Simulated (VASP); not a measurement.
Set up this calculation in VASP 6.6.1, as the native input.

```
Task                   : single point
Functional             : PBEsol
Potentials or basis    : VASP PAW PBE potentials, release 64 (Ta_pv, Cu, N)
Cutoff                 : 520 eV
k mesh                 : 2 × 2 × 2
Occupations            : fermi-dirac, width 0.05 eV
Spin                   : no spin polarisation
Dipole correction      : no
Further INCAR settings : LREAL = Auto; ALGO = Normal; EDIFF = 1e-06; NBANDS = 72
```

The structure of Ta4Cu3N8 (a cell with a defect) lies in POSCAR:

```
Ta4Cu3N8
1.0
   -3.1987200000     -1.8467820000      5.9289200000
    3.1987200000     -1.8467820000      5.9289200000
    0.0000000000      3.6935640000      5.9289200000
Ta Cu N
4 3 8
Direct
    0.4782896753      0.5428154856      0.4982609294
   -0.0138149665      0.0432078426      0.4974821702
   -0.0070077032      0.4757166366     -0.0199256811
    0.5074515248     -0.0009705941      0.0093297060
    0.0017977876     -0.0715127867      0.0391360741
    0.5387045807     -0.0507186886      0.5247786587
    0.0646033205      0.4557910456      0.4691281776
    0.0983991589      0.1070588728      0.1289367653
    0.8682084469      0.8949378887      0.8997669774
    0.6134171829      0.5925650921      0.1326595012
    0.3710799575      0.4060627006      0.8680810925
    0.6492969413      0.0544027337      0.6251089444
    0.4130709953      0.8942634723      0.3746413391
    0.1020626527      0.6230210361      0.5995757770
    0.8606635386      0.3978221520      0.4132184309
```

One way to write it, as run:

INCAR

```
SYSTEM = Ta4Cu3N8
  PREC = Accurate
  ENCUT = 520
  EDIFF = 1E-6
  ISMEAR = -1
  SIGMA = 0.05
  LREAL = Auto
  LASPH = .True.
  NELM = 100
  ALGO = Normal
  ISIF = 2
  LWAVE = .False.
  LCHARG = .False.
  GGA = PS
  NBANDS = 72
```

KPOINTS

```
regular mesh
0
Gamma
  2 2 2
  0 0 0
```

Potentials or basis: VASP PAW PBE potentials, release 64 (Ta_pv, Cu, N).

Command:

```bash
$ cat potpaw_PBE.64/Ta_pv/POTCAR potpaw_PBE.64/Cu/POTCAR potpaw_PBE.64/N/POTCAR > POTCAR
$ mpirun -np 1 vasp_std > vasp.out
```

Results of the run:

```yaml
Pressure: -2.6 GPa
Largest_force: 3.250 eV/Å
Band_gap_on_the_k_mesh: none (metal or under the smearing width)
```

Caveat: the k mesh is coarse (spacing up to 0.59 Å⁻¹), so the values aren't converged; the PAW data sets were made with another functional, which shifts forces and pressure a little; the run has no spin polarisation.

It took 15 min on 1 thread of AMD EPYC 7R43 64-Core Processor (Zen 3), on a shared host, peak memory 0.38 GiB.
